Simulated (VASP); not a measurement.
# Cd3Ir (Pm-3m) in VASP: further runs

Aim: see how the results for Cd3Ir move with the level of theory and the settings. Levels: LDA, BLYP+D3(BJ), PBEsol+D3(BJ). Tasks: single point, relaxation of cell and atoms.

Everything below comes from runs of VASP 6.6.1. Logs are shortened: lines on timing, memory, paths and dates and some standing lists are left out, and cuts for length are marked.

### 1 The cell of the first run

It takes space group Pm-3m (No. 221, cubic). The conventional cell has a = 4.081 Å, b = 4.081 Å, c = 4.081 Å, α = 90.00°, β = 90.00°, γ = 90.00°. Cd (site symmetry 4/mmm) has 8 Cd at 2.89 Å and 4 Ir at 2.89 Å within 3.8 Å. Within 3.8 Å of Ir (site symmetry m-3m) lie 12 Cd at 2.89 Å.

### 2 Single point, LDA

Input file INCAR:

```
ALGO = Normal
EDIFF = 1E-6
ENCUT = 630
GGA_COMPAT = False
ISIF = 2
ISMEAR = -1
LASPH = True
LCHARG = False
LREAL = False
LWAVE = False
NBANDS = 46
NELM = 120
PREC = Accurate
SIGMA = 0.05
```

Input file KPOINTS:

```
k-points
0
Gamma
  5 5 5
```

Input file POSCAR:

```
Cd3Ir
1.0
    4.0810595562      0.0000000000      0.0000000000
    0.0000000000      4.0810595562      0.0000000000
    0.0000000000      0.0000000000      4.0810595562
Cd Ir
3 1
Direct
    0.0000000000      0.5000000000      0.5000000000
    0.5000000000      0.0000000000      0.5000000000
    0.5000000000      0.5000000000      0.0000000000
    0.0000000000      0.0000000000      0.0000000000
```

Potentials or basis: VASP PAW LDA potentials, release 64 (Cd_sv_GW, Ir_sv_GW).

Command:

```console
cat potpaw_LDA.64/Cd_sv_GW/POTCAR potpaw_LDA.64/Ir_sv_GW/POTCAR > POTCAR
mpirun -np 1 vasp_std > vasp.out
```

OUTCAR:

```text
EDIFF = 1E-6
   ENCUT = 630
   ISIF = 2
   ISMEAR = -1
   LASPH = True
   LREAL = False
   NELM = 120
   PREC = Accurate

 ion  position               nearest neighbor table
   1  0.000  0.500  0.500-   4 2.89   4 2.89   4 2.89   4 2.89
   2  0.500  0.000  0.500-   4 2.89   4 2.89   4 2.89   4 2.89
   3  0.500  0.500  0.000-   4 2.89   4 2.89   4 2.89   4 2.89
   4  0.000  0.000  0.000-   1 2.89   2 2.89   3 2.89   1 2.89   2 2.89   1 2.89   3 2.89   1 2.89
                             2 2.89   3 2.89   2 2.89   3 2.89

  LATTYP: Found a simple cubic cell.
 ALAT       =     4.0810595562

  Lattice vectors:

 A1 = (   4.0810595562,   0.0000000000,   0.0000000000)
 A2 = (   0.0000000000,   4.0810595562,   0.0000000000)
 A3 = (   0.0000000000,   0.0000000000,   4.0810595562)

Analysis of symmetry for initial positions (statically):
=====================================================================
 Subroutine PRICEL returns:
 Original cell was already a primitive cell.

 Routine SETGRP: Setting up the symmetry group for a
 simple cubic supercell.

 Subroutine GETGRP returns: Found 48 space group operations
 (whereof 48 operations were pure point group operations)
 out of a pool of 48 trial point group operations.

The static configuration has the point symmetry O_h .

Analysis of symmetry for dynamics (positions and initial velocities):
=====================================================================
 Subroutine PRICEL returns:
 Original cell was already a primitive cell.

 Routine SETGRP: Setting up the symmetry group for a
 simple cubic supercell.

 Subroutine GETGRP returns: Found 48 space group operations
 (whereof 48 operations were pure point group operations)
 out of a pool of 48 trial point group operations.

The dynamic configuration has the point symmetry O_h .

 Subroutine INISYM returns: Found 48 space group operations
 (whereof 48 operations are pure point group operations),
 and found     1 'primitive' translations

----------------------------------------------------------------------------------------

                                     Primitive cell

  volume of cell :      67.9702

  direct lattice vectors                    reciprocal lattice vectors
     4.081059556  0.000000000  0.000000000     0.245034405  0.000000000  0.000000000
     0.000000000  4.081059556  0.000000000     0.000000000  0.245034405  0.000000000
     0.000000000  0.000000000  4.081059556     0.000000000  0.000000000  0.245034405

  length of vectors
     4.081059556  4.081059556  4.081059556     0.245034405  0.245034405  0.245034405

  position of ions in fractional coordinates (direct lattice)
     0.000000000  0.500000000  0.500000000
     0.500000000  0.000000000  0.500000000
     0.500000000  0.500000000  0.000000000
     0.000000000  0.000000000  0.000000000

  ion indices of the primitive-cell ions
   primitive index   ion index
                 1           1
                 2           2
                 3           3
                 4           4

----------------------------------------------------------------------------------------

 KPOINTS: k-points

Automatic generation of k-mesh.
 Grid dimensions read from file:
 generate k-points for:    5    5    5

 Generating k-lattice:

  Cartesian coordinates                     Fractional coordinates (reciprocal lattice)
     0.049006881  0.000000000  0.000000000     0.200000000  0.000000000  0.000000000
     0.000000000  0.049006881  0.000000000     0.000000000  0.200000000  0.000000000
     0.000000000  0.000000000  0.049006881     0.000000000  0.000000000  0.200000000

  Length of vectors
     0.049006881  0.049006881  0.049006881

  Shift w.r.t. Gamma in fractional coordinates (k-lattice)
     0.000000000  0.000000000  0.000000000

 Subroutine IBZKPT returns following result:
 ===========================================

 Found     10 irreducible k-points:

 Following reciprocal coordinates:
            Coordinates               Weight
  0.000000  0.000000  0.000000      1.000000
  0.200000  0.000000  0.000000      6.000000
  0.400000  0.000000  0.000000      6.000000
  0.200000  0.200000  0.000000     12.000000
  0.400000  0.200000  0.000000     24.000000
  0.400000  0.400000  0.000000     12.000000
  0.200000  0.200000  0.200000      8.000000
  0.400000  0.200000  0.200000     24.000000
  0.400000  0.400000  0.200000     24.000000
  0.400000  0.400000  0.400000      8.000000
   k-points           NKPTS =     10   k-points in BZ     NKDIM =     10   number of bands    NBANDS=     46
   number of dos      NEDOS =    301   number of ions     NIONS =      4
   total plane-waves  NPLWV =  46656
   dimension x,y,z NGX =    36 NGY =   36 NGZ =   36
   dimension x,y,z NGXF=    72 NGYF=   72 NGZF=   72
   ions per type =               3   1
   NGX,Y,Z   is equivalent  to a cutoff of  14.66, 14.66, 14.66 a.u.
   NGXF,Y,Z  is equivalent  to a cutoff of  29.33, 29.33, 29.33 a.u.
 SYSTEM =  unknown system
   PREC   = accura    normal or accurate (medium, high low for compatibility)
   ISTART =      0    job   : 0-new  1-cont  2-samecut
   ICHARG =      2    charge: 1-file 2-atom 10-const
   ISPIN  =      1    spin polarized calculation?
   LNONCOLLINEAR =      F non collinear calculations
   LSORBIT =      F    spin-orbit coupling
   LASPH  =      T    aspherical Exc in radial PAW
   ENCUT  =  630.0 eV  46.30 Ry    6.80 a.u.   8.35  8.35  8.35*2*pi/ulx,y,z
   NELM   =    120;   NELMIN=  2; NELMDL= -5     # of ELM steps
   EDIFF  = 0.1E-05   stopping-criterion for ELM
   LREAL  =      F    real-space projection
   EDIFFG = 0.1E-04   stopping-criterion for IOM
   NSW    =      0    number of steps for IOM
   IBRION =     -1    ionic relax: 0-MD 1-quasi-New 2-CG
   NFREE  =      0    steps in history (QN), initial steepest desc. (CG)
   ISIF   =      2    stress and relaxation
   ISYM   =      2    0-nonsym 1-usesym 2-fastsym
   POTIM  = 0.5000    time-step for ionic-motion
   TEBEG  =    0.0;   TEEND  =   0.0 temperature during run
   PSTRESS=    0.0 pullay stress
   NELECT =      77.0000    total number of electrons
   NUPDOWN=      -1.0000    fix difference up-down
   EMIN   =  10.00;   EMAX   =-10.00  energy-range for DOS
   EFERMI =   0.00;   METHOD = LEGACY
   ISMEAR =    -1;   SIGMA  =   0.05  broadening in eV -4-tet -1-fermi 0-gaus
   EFERMI_NEDOS =   21; number of points for ismear=-14 and -15
   IALGO  =     38    algorithm
   IMIX   =      4    mixing-type and parameters
     AMIX     =   0.40;   BMIX     =  1.00
     AMIX_MAG =   1.60;   BMIX_MAG =  1.00
  volume/ion in A,a.u.               =      16.99       114.67
  Fermi-wavevector in a.u.,A,eV,Ry     =   1.706602  3.225009 39.626817  2.912489
  Thomas-Fermi vector in A             =   2.785608
   LORBIT       =      0    0 simple, 1 ext, 2 COOP (PROOUT), +10 PAW based schemes
   GGA     = CA    functional components
   LHFCALC =     F    Hartree Fock is set to
   AEXX    =    0.0000 exact exchange contribution
   IVDW    =     0    specifies the selected vdW correction
   LEPSILON=     F    determine dielectric tensor
   LRPA    =     F    only Hartree local field effects (RPA)
 non-spin polarized calculation
  energy-cutoff  :      630.00
  volume of cell :       67.97
 maximum number of plane-waves:      2469
 NGX is ok and might be reduce to    36
   NGX = 17   NGY = 17   NGZ = 17

 number of electron      76.9999977 magnetization

 Free energy of the ion-electron system (eV)
  ---------------------------------------------------
  ext. energy  EPLUGINS =         0.00000000
  ---------------------------------------------------
  free energy    TOTEN  =       -15.32766576 eV

  energy without entropy =      -15.31584562  energy(sigma->0) =      -15.32175569

 E-fermi :   8.8413     XC(G=0): -13.2111

 val. band max:        8.5392331479   @ k =   0.2000   0.2000   0.0000
 cond. band min:       8.9129776405   @ k =   0.2000   0.2000   0.2000
 fundamental gap:      0.3737444926
 Fermi energy:         8.8412915622

 k-point     1 :       0.0000    0.0000    0.0000
  band No.  band energies     occupation
      1     -93.7241      2.00000
      2     -93.7135      2.00000
      3     -93.7135      2.00000
      4     -82.2047      2.00000
      5     -55.1824      2.00000
      6     -55.1824      2.00000
[... 38 lines left out ...]
     45      16.8081      0.00000
     46      16.8081      0.00000

 k-point     2 :       0.2000    0.0000    0.0000
  band No.  band energies     occupation
      1     -93.7232      2.00000
      2     -93.7144      2.00000
      3     -93.7135      2.00000
      4     -82.2046      2.00000
      5     -55.1806      2.00000
      6     -55.1806      2.00000
[... 38 lines left out ...]
     45      16.2740      0.00000
     46      16.6326      0.00000

 k-point     3 :       0.4000    0.0000    0.0000
  band No.  band energies     occupation
      1     -93.7211      2.00000
      2     -93.7164      2.00000
      3     -93.7135      2.00000
      4     -82.2045      2.00000
      5     -55.1778      2.00000
      6     -55.1778      2.00000
[... 38 lines left out ...]
     45      14.6356      0.00000
     46      16.8997      0.00000

 k-point     4 :       0.2000    0.2000    0.0000
  band No.  band energies     occupation
      1     -93.7224      2.00000
      2     -93.7147      2.00000
      3     -93.7139      2.00000
      4     -82.2046      2.00000
      5     -55.1881      2.00000
      6     -55.1789      2.00000
[... 234 lines left out ...]
     45      17.2801      0.00000
     46      17.7947      0.00000

 k-point     9 :       0.4000    0.4000    0.2000
  band No.  band energies     occupation
      1     -93.7184      2.00000
      2     -93.7167      2.00000
      3     -93.7159      2.00000
      4     -82.2045      2.00000
      5     -55.2138      2.00000
      6     -55.1592      2.00000
[... 38 lines left out ...]
     45      18.0328      0.00000
     46      19.7686      0.00000

 k-point    10 :       0.4000    0.4000    0.4000
  band No.  band energies     occupation
      1     -93.7177      2.00000
      2     -93.7167      2.00000
      3     -93.7167      2.00000
      4     -82.2045      2.00000
      5     -55.2269      2.00000
      6     -55.1455      2.00000
[... 38 lines left out ...]
     45      21.5891      0.00000
     46      21.5960      0.00000

------------------------ aborting loop because EDIFF is reached ----------------------------------------

  FORCE on cell =-STRESS in cart. coord.  units (eV):
  Direction    XX          YY          ZZ          XY          YZ          ZX
  --------------------------------------------------------------------------------------
  -------------------------------------------------------------------------------------
  Total        0.0401206      0.0401206      0.0401206      0.0000000     -0.0000000     -0.0000000
  in kB        0.9457127      0.9457127      0.9457127      0.0000000     -0.0000000     -0.0000000
  external PRESSURE =       0.9457127 kB  Pullay stress =       0.0000000 kB

 VOLUME and BASIS-vectors are now :
 -----------------------------------------------------------------------------
  energy-cutoff  :      630.00
  volume of cell :       67.97
      direct lattice vectors                 reciprocal lattice vectors
     4.081059556  0.000000000  0.000000000     0.245034405  0.000000000  0.000000000
     0.000000000  4.081059556  0.000000000     0.000000000  0.245034405  0.000000000
     0.000000000  0.000000000  4.081059556     0.000000000  0.000000000  0.245034405

 POSITION                                       TOTAL-FORCE (eV/Angst)
 -----------------------------------------------------------------------------------
      0.00000      2.04053      2.04053         0.000000      0.000000      0.000000
      2.04053      0.00000      2.04053         0.000000      0.000000      0.000000
      2.04053      2.04053      0.00000         0.000000      0.000000      0.000000
      0.00000      0.00000      0.00000         0.000000      0.000000      0.000000
 -----------------------------------------------------------------------------------
    total drift:                                0.000000      0.000000      0.000000

  FREE ENERGIE OF THE ION-ELECTRON SYSTEM (eV)
  ---------------------------------------------------
  free  energy   TOTEN  =       -15.3276657583 eV

  energy  without entropy=      -15.3158456214  energy(sigma->0) =      -15.32175569
```

Run time: 76 s. Hardware: 1 thread of Intel Xeon Platinum 8259CL at 2.50GHz (Skylake/Cascade Lake), shared host; peak memory 0.2 GiB.

What came out:

| Item | Value |
| --- | --- |
| Free energy | -15.3277 eV |
| Pressure | 0.1 GPa |
| Band gap on the k mesh | zero (an odd number of electrons rules out a gap without spin polarisation) |

Levels at points of the mesh, in eV from the Fermi level:
```tsv
k point	band 36	band 37	band 38	band 39	band 40	band 41
(0.00, 0.00, 0.00)	-1.13	-1.13	-0.54	-0.54	-0.54	3.80
```

Caveat: spin-orbit coupling is left out, which moves the levels of the heavy elements.

(Part 1 of 2 ends here.)

The gap in the log of VASP goes by the Fermi energy; the results here count the filled bands.